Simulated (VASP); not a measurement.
# NbRh in VASP: work function with PBE

Aim: the work function of NbRh with PBE.

Everything below comes from runs of VASP 6.6.1. Logs are shortened: lines on timing, memory, paths and dates and some standing lists are left out, and cuts for length are marked.

### 1 The cell of the first run

The cell holds a slab with vacuum, 10 atoms: a = 2.848 Å, b = 4.889 Å, c = 24.132 Å, α = 90.00°, β = 90.00°, γ = 90.00°.

### 2 Work function, PBE (the (0 0 1) slab of NbRh, cut from the database cell, not relaxed)

The input, INCAR:

```
SYSTEM = NbRh
ALGO = Fast ; DIPOL = 0.5 0.5 0.500
EDIFF = 1E-6 ; ENCUT = 520
GGA = PE ; IDIPOL = 3
ISIF = 2 ; ISMEAR = 0
LASPH = .True. ; LCHARG = .True.
LDIPOL = .True. ; LELF = .True.
LREAL = .False. ; LVACPOTAV = .True.
LVHAR = .True. ; LWAVE = .False.
NELM = 60 ; PREC = Accurate
SIGMA = 0.05
```

The input, KPOINTS:

```
k-points
0
Gamma
  9 6 1
  0 0 0
```

The input, POSCAR:

```
NbRh
1.0
    2.8478269900      0.0000000000      0.0000000000
    0.0000000000      4.8892236322      0.0000000000
    0.0000000000      0.0000000000     24.1318495492
Rh Nb
5 5
Direct
    0.5000000000      0.1398388091      0.3107925891
    0.5000000000      0.5100035718      0.4057532441
    0.5000000000      0.1498423809      0.5000000000
    0.5000000000      0.7896811900      0.5942467559
    0.5000000000      0.1598459527      0.6892074109
    0.0000000000      0.6272815152      0.3114534313
    0.0000000000      0.0225608657      0.4050924019
    0.0000000000      0.6498423809      0.5000000000
    0.0000000000      0.2771238961      0.5949075981
    0.0000000000      0.6724032466      0.6885465687
```

Potentials or basis: VASP PAW PBE potentials, release 64 (Rh_pv, Nb_sv).

Command:

```sh
$ cat potpaw_PBE.64/Rh_pv/POTCAR potpaw_PBE.64/Nb_sv/POTCAR > POTCAR
$ mpirun -np 1 vasp_std > vasp.out
```

OUTCAR:

```text
SYSTEM = NbRh
   EDIFF = 1E-6
   ENCUT = 520
   GGA = PE
   ISIF = 2
   ISMEAR = 0
   LASPH = .True.
   LREAL = .False.
   NELM = 60
   PREC = Accurate

 ion  position               nearest neighbor table
   1  0.500  0.140  0.311-   7 2.74   7 2.74   6 2.78   6 2.78   6 2.88   6 2.88   2 2.92
   2  0.500  0.510  0.406-   6 2.74   6 2.74   8 2.77   8 2.77   7 2.78   7 2.78   3 2.88   7 2.88
                             7 2.88   1 2.92
   3  0.500  0.150  0.500-   7 2.77   7 2.77   9 2.77   9 2.77   8 2.83   8 2.83   8 2.83   8 2.83
                             4 2.88   2 2.88
   4  0.500  0.790  0.594-  10 2.74  10 2.74   8 2.77   8 2.77   9 2.78   9 2.78   3 2.88   9 2.88
                             9 2.88   5 2.92
   5  0.500  0.160  0.689-   9 2.74   9 2.74  10 2.78  10 2.78  10 2.88  10 2.88   4 2.92
   6  0.000  0.627  0.311-   2 2.74   2 2.74   1 2.78   1 2.78   1 2.88   1 2.88   7 2.97
   7  0.000  0.023  0.405-   1 2.74   1 2.74   3 2.77   3 2.77   2 2.78   2 2.78   2 2.88   2 2.88
                             8 2.93   6 2.97
   8  0.000  0.650  0.500-   2 2.77   2 2.77   4 2.77   4 2.77   3 2.83   3 2.83   3 2.83   3 2.83
                             9 2.93   7 2.93
   9  0.000  0.277  0.595-   5 2.74   5 2.74   3 2.77   3 2.77   4 2.78   4 2.78   4 2.88   4 2.88
                             8 2.93  10 2.97
  10  0.000  0.672  0.689-   4 2.74   4 2.74   5 2.78   5 2.78   5 2.88   5 2.88   9 2.97

  LATTYP: Found a simple orthorhombic cell.
 ALAT       =     2.8478269900
 B/A-ratio  =     1.7168260745
 C/A-ratio  =     8.4737765440

  Lattice vectors:

 A1 = (   2.8478269900,   0.0000000000,   0.0000000000)
 A2 = (   0.0000000000,   4.8892236322,   0.0000000000)
 A3 = (   0.0000000000,   0.0000000000,  24.1318495492)

Analysis of symmetry for initial positions (statically):
=====================================================================
 Subroutine PRICEL returns:
 Original cell was already a primitive cell.

 Routine SETGRP: Setting up the symmetry group for a
 simple orthorhombic supercell.

 Subroutine GETGRP returns: Found  4 space group operations
 (whereof  2 operations were pure point group operations)
 out of a pool of  8 trial point group operations.

The static configuration has the point symmetry C_1h.
 The point group associated with its full space group is C_2h.

Analysis of symmetry for dynamics (positions and initial velocities):
=====================================================================
 Subroutine PRICEL returns:
 Original cell was already a primitive cell.

 Routine SETGRP: Setting up the symmetry group for a
 simple orthorhombic supercell.

 Subroutine GETGRP returns: Found  4 space group operations
 (whereof  2 operations were pure point group operations)
 out of a pool of  8 trial point group operations.

The dynamic configuration has the point symmetry C_1h.
 The point group associated with its full space group is C_2h.

 Subroutine INISYM returns: Found  4 space group operations
 (whereof  2 operations are pure point group operations),
 and found     1 'primitive' translations

----------------------------------------------------------------------------------------

                                     Primitive cell

  volume of cell :     336.0037

  direct lattice vectors                    reciprocal lattice vectors
     2.847826990  0.000000000  0.000000000     0.351144927  0.000000000  0.000000000
     0.000000000  4.889223632  0.000000000     0.000000000  0.204531450  0.000000000
     0.000000000  0.000000000 24.131849549     0.000000000  0.000000000  0.041439012

  length of vectors
     2.847826990  4.889223632 24.131849549     0.351144927  0.204531450  0.041439012

  position of ions in fractional coordinates (direct lattice)
     0.500000000  0.139838809  0.310792589
     0.500000000  0.510003572  0.405753244
     0.500000000  0.149842381  0.500000000
     0.500000000  0.789681190  0.594246756
     0.500000000  0.159845953  0.689207411
     0.000000000  0.627281515  0.311453431
     0.000000000  0.022560866  0.405092402
     0.000000000  0.649842381  0.500000000
     0.000000000  0.277123896  0.594907598
     0.000000000  0.672403247  0.688546569

  ion indices of the primitive-cell ions
   primitive index   ion index
                 1           1
                 2           2
                 3           3
                 4           4
                 5           5
                 6           6
                 7           7
                 8           8
                 9           9
                10          10

----------------------------------------------------------------------------------------

 KPOINTS: k-points

Automatic generation of k-mesh.
 Grid dimensions read from file:
 generate k-points for:    9    6    1

 Generating k-lattice:

  Cartesian coordinates                     Fractional coordinates (reciprocal lattice)
     0.039016103  0.000000000  0.000000000     0.111111111  0.000000000  0.000000000
     0.000000000  0.034088575  0.000000000     0.000000000  0.166666667  0.000000000
     0.000000000  0.000000000  0.041439012     0.000000000  0.000000000  1.000000000

  Length of vectors
     0.039016103  0.034088575  0.041439012

  Shift w.r.t. Gamma in fractional coordinates (k-lattice)
     0.000000000  0.000000000  0.000000000

 Subroutine IBZKPT returns following result:
 ===========================================

 Found     20 irreducible k-points:

 Following reciprocal coordinates:
            Coordinates               Weight
  0.000000  0.000000  0.000000      1.000000
  0.111111  0.000000  0.000000      2.000000
  0.222222  0.000000  0.000000      2.000000
  0.333333  0.000000  0.000000      2.000000
  0.444444  0.000000  0.000000      2.000000
  0.000000  0.166667  0.000000      2.000000
[... 12 lines left out ...]
  0.333333  0.500000  0.000000      2.000000
  0.444444  0.500000  0.000000      2.000000
   k-points           NKPTS =     20   k-points in BZ     NKDIM =     20   number of bands    NBANDS=     84
   number of dos      NEDOS =    301   number of ions     NIONS =     10
   total plane-waves  NPLWV = 155520
   dimension x,y,z NGX =    24 NGY =   36 NGZ =  180
   dimension x,y,z NGXF=    48 NGYF=   72 NGZF=  360
   ions per type =               5   5
   NGX,Y,Z   is equivalent  to a cutoff of  14.01, 12.24, 12.40 a.u.
   NGXF,Y,Z  is equivalent  to a cutoff of  28.02, 24.48, 24.80 a.u.
 SYSTEM =  NbRh
   PREC   = accura    normal or accurate (medium, high low for compatibility)
   ISTART =      0    job   : 0-new  1-cont  2-samecut
   ICHARG =      2    charge: 1-file 2-atom 10-const
   ISPIN  =      1    spin polarized calculation?
   LNONCOLLINEAR =      F non collinear calculations
   LSORBIT =      F    spin-orbit coupling
   LASPH  =      T    aspherical Exc in radial PAW
   ENCUT  =  520.0 eV  38.22 Ry    6.18 a.u.   5.30  9.09 44.87*2*pi/ulx,y,z
   NELM   =     60;   NELMIN=  2; NELMDL= -5     # of ELM steps
   EDIFF  = 0.1E-05   stopping-criterion for ELM
   LREAL  =      F    real-space projection
   EDIFFG = 0.1E-04   stopping-criterion for IOM
   NSW    =      0    number of steps for IOM
   IBRION =     -1    ionic relax: 0-MD 1-quasi-New 2-CG
   NFREE  =      0    steps in history (QN), initial steepest desc. (CG)
   ISIF   =      2    stress and relaxation
   ISYM   =      2    0-nonsym 1-usesym 2-fastsym
   POTIM  = 0.5000    time-step for ionic-motion
   TEBEG  =    0.0;   TEEND  =   0.0 temperature during run
   PSTRESS=    0.0 pullay stress
   NELECT =     140.0000    total number of electrons
   NUPDOWN=      -1.0000    fix difference up-down
   EMIN   =  10.00;   EMAX   =-10.00  energy-range for DOS
   EFERMI =   0.00;   METHOD = LEGACY
   ISMEAR =     0;   SIGMA  =   0.05  broadening in eV -4-tet -1-fermi 0-gaus
   EFERMI_NEDOS =   21; number of points for ismear=-14 and -15
   IALGO  =     68    algorithm
   IMIX   =      4    mixing-type and parameters
     AMIX     =   0.40;   BMIX     =  1.00
     AMIX_MAG =   1.60;   BMIX_MAG =  1.00
  volume/ion in A,a.u.               =      33.60       226.75
  Fermi-wavevector in a.u.,A,eV,Ry     =   1.222746  2.310654 20.342166  1.495107
  Thomas-Fermi vector in A             =   2.357881
   LORBIT       =      0    0 simple, 1 ext, 2 COOP (PROOUT), +10 PAW based schemes
   GGA     = PE    functional components
   LHFCALC =     F    Hartree Fock is set to
   AEXX    =    0.0000 exact exchange contribution
   IVDW    =     0    specifies the selected vdW correction
   LEPSILON=     F    determine dielectric tensor
   LRPA    =     F    only Hartree local field effects (RPA)
 non-spin polarized calculation
 RMM-DIIS sequential band-by-band and
 Gauss-broadening in eV      SIGMA  =   0.05
  energy-cutoff  :      520.00
  volume of cell :      336.00
 maximum number of plane-waves:      9112
 NGX is ok and might be reduce to    24
   NGX = 11   NGY = 19   NGZ = 89

 dipolmoment           0.000000      0.000000      0.000000 electrons x Angstroem

 number of electron     139.9999991 magnetization

 dipolmoment           0.000000      0.000000     -0.000002 electrons x Angstroem

 Free energy of the ion-electron system (eV)
  ---------------------------------------------------
  ext. energy  EPLUGINS =         0.00000000
  ---------------------------------------------------
  free energy    TOTEN  =       -87.74389482 eV

  energy without entropy =      -87.72554416  energy(sigma->0) =      -87.73471949

 E-fermi :   3.2863     XC(G=0):  -7.0549

 val. band max:        3.2779013832   @ k =   0.1111   0.0000   0.0000
 cond. band min:       3.2906942900   @ k =   0.4444   0.1667   0.0000
 fundamental gap:      0.0127929069
 Fermi energy:         3.2863448176

 k-point     1 :       0.0000    0.0000    0.0000
  band No.  band energies     occupation
      1     -51.9291      2.00000
      2     -51.9291      2.00000
      3     -51.7861      2.00000
      4     -51.7830      2.00000
      5     -51.5895      2.00000
      6     -43.2848      2.00000
[... 1689 lines left out ...]
     81       6.0008      0.00000
     82       6.2977      0.00000
 [bands above 82 left out]

------------------------ aborting loop because EDIFF is reached ----------------------------------------

  FORCE on cell =-STRESS in cart. coord.  units (eV):
  Direction    XX          YY          ZZ          XY          YZ          ZX
  --------------------------------------------------------------------------------------
  -------------------------------------------------------------------------------------
  Total       -5.5650674     -7.6528620     -3.4824018      0.0000000      1.8569989      0.0000000
  in kB      -26.5360879    -36.4913856    -16.6052472      0.0000000      8.8547867      0.0000000
  external PRESSURE =     -26.5442402 kB  Pullay stress =       0.0000000 kB

 VOLUME and BASIS-vectors are now :
 -----------------------------------------------------------------------------
  energy-cutoff  :      520.00
  volume of cell :      336.00
      direct lattice vectors                 reciprocal lattice vectors
     2.847826990  0.000000000  0.000000000     0.351144927  0.000000000  0.000000000
     0.000000000  4.889223632  0.000000000     0.000000000  0.204531450  0.000000000
     0.000000000  0.000000000 24.131849549     0.000000000  0.000000000  0.041439012

 POSITION                                       TOTAL-FORCE (eV/Angst)
 -----------------------------------------------------------------------------------
      1.42391      0.68370      7.50000         0.000000     -0.250146      0.271097
      1.42391      2.49352      9.79158         0.000000      0.171267     -0.484593
      1.42391      0.73261     12.06592         0.000000      0.000000      0.000000
      1.42391      3.86093     14.34027         0.000000     -0.171267      0.484593
      1.42391      0.78152     16.63185         0.000000      0.250146     -0.271097
      0.00000      3.06692      7.51595         0.000000     -0.018433      0.439823
      0.00000      0.11031      9.77563         0.000000     -0.037635     -0.193386
      0.00000      3.17722     12.06592         0.000000      0.000000      0.000000
      0.00000      1.35492     14.35622         0.000000      0.037635      0.193386
      0.00000      3.28753     16.61590         0.000000      0.018433     -0.439823
 -----------------------------------------------------------------------------------
    total drift:                                0.000000      0.000024     -0.000329

  FREE ENERGIE OF THE ION-ELECTRON SYSTEM (eV)
  ---------------------------------------------------
  free  energy   TOTEN  =       -87.7438948221 eV

  energy  without entropy=      -87.7255441636  energy(sigma->0) =      -87.73471949

 vacuum level on the upper side and lower side of the slab         7.718         7.718
```

Wall time 32 min (1 thread of Intel Xeon Platinum 8375C at 2.90GHz (Ice Lake), shared host); peak memory 0.65 GiB.

What came out:

```yaml
Free_energy: -87.7439 eV
Largest_force: 0.514 eV/Å
Band_gap_on_the_k_mesh: none (metal or under the smearing width)
Work_function_of_the_upper_face: 4.43 eV
Work_function_of_the_lower_face: 4.43 eV
```

Forces on the atoms (eV/Å):
```
Rh   0.000 -0.250  0.271
Rh   0.000  0.171 -0.485
Rh   0.000  0.000  0.000
Rh   0.000 -0.171  0.485
Rh   0.000  0.250 -0.271
Nb   0.000 -0.018  0.440
Nb   0.000 -0.038 -0.193
Nb   0.000  0.000  0.000
Nb   0.000  0.038  0.193
Nb   0.000  0.018 -0.440
```
